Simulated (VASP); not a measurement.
# V₂N₃: DFT+U ground state, by Hubbard U and LDAUTYPE

V₂N₃, P-3m1 (no. 164), 5 atoms in the cell.

| Hubbard U (eV) | LDAUTYPE | Hund's J (eV) | Form of DFT+U | Gap (eV) | Largest site moment (muB) | Time (s) |
|---|---|---|---|---|---|---|
| V shell d, U 4 | 1 | 1 | Liechtenstein, U + J and J | 0.00 | 0.00 | 24 |
| V shell d, U 3 | 1 | – | Liechtenstein, J = 0 | 0.00 | 0.00 | 16 |
| V shell d, U 4 | 2 | 1 | Dudarev, U + J and J | 0.00 | 0.00 | 21 |
| V shell d, U 3 | 2 | – | Dudarev, U alone | 0.00 | 0.00 | 18 |
| V shell d, U 3, N shell p, U 2 | 2 | – | Dudarev, U on the anion p shell too | 0.00 | 0.00 | 16 |
| V shell d, U 3 | 2 | – | Dudarev, U alone, symmetry off and atoms nudged | 0.00 | 0.00 | 80 |
| V shell d, U 4 | 4 | 1 | type 4, U + J and J | 0.00 | 0.00 | 19 |
| – | – | – | none | 0.00 | 0.00 | 12 |

Limits: The cell is the same for all forms and was relaxed for none; total energies under different U or different forms can't be compared; magnetic orders weren't compared, so this needn't be the magnetic ground state.

## Input of the first row

INCAR:
```
SYSTEM = V2N3
PREC     = Accurate       ! precision mode
ENCUT    = 520            ! plane-wave cutoff, eV
EDIFF    = 1E-6           ! SCF threshold, eV
NELM     = 200            ! most SCF steps
ALGO     = Normal         ! electronic algorithm
ISMEAR   = 0              ! smearing method
SIGMA    = 0.05           ! smearing width, eV
LREAL    = .FALSE.        ! projectors in reciprocal space
LASPH    = .TRUE.         ! aspherical terms in the spheres
LMAXMIX  = 4              ! l up to which the mixer works
LORBIT   = 11             ! projections on sites
LWAVE    = .FALSE.        ! write WAVECAR
LCHARG   = .FALSE.        ! write CHGCAR
GGA      = CA             ! functional
VOSKOWN  = 1            
ISPIN    = 2              ! spin polarisation
MAGMOM   = 3 -3 0 0 0     ! initial moments
ISIF     = 2              ! what is computed and relaxed
AMIX     = 0.2          
BMIX     = 1E-4         
AMIX_MAG = 0.8          
BMIX_MAG = 1E-4         
LDAU     = .TRUE.         ! DFT+U
LDAUTYPE = 1            
LDAUL    = 2 -1           ! shell
LDAUU    = 4 0            ! U, eV
LDAUJ    = 1 0          
LDAUPRINT= 1             
```

KPOINTS:
```
k-points
0
Gamma
  9 9 4
```

POSCAR:
```
V2N3
1.0
    2.8180178473      0.0000000000      0.0000000000
   -1.4090089237      2.4404750441      0.0000000000
    0.0000000000      0.0000000000      6.2570650000
V N
2 3
Direct
    0.3333333333      0.6666666667      0.6983710000
    0.6666666667      0.3333333333      0.3016290000
    0.0000000000      0.0000000000      0.8930590000
    0.0000000000      0.0000000000      0.1069410000
    0.0000000000      0.0000000000      0.5000000000
```

Commands:
```
cat potpaw_LDA.64/V_sv/POTCAR potpaw_LDA.64/N/POTCAR > POTCAR
mpirun -np 4 vasp_std > vasp.out
```

VASP 6.6.1 took 24 s on 4 cores (Intel Xeon 6975P-C (Granite Rapids)), a shared host.
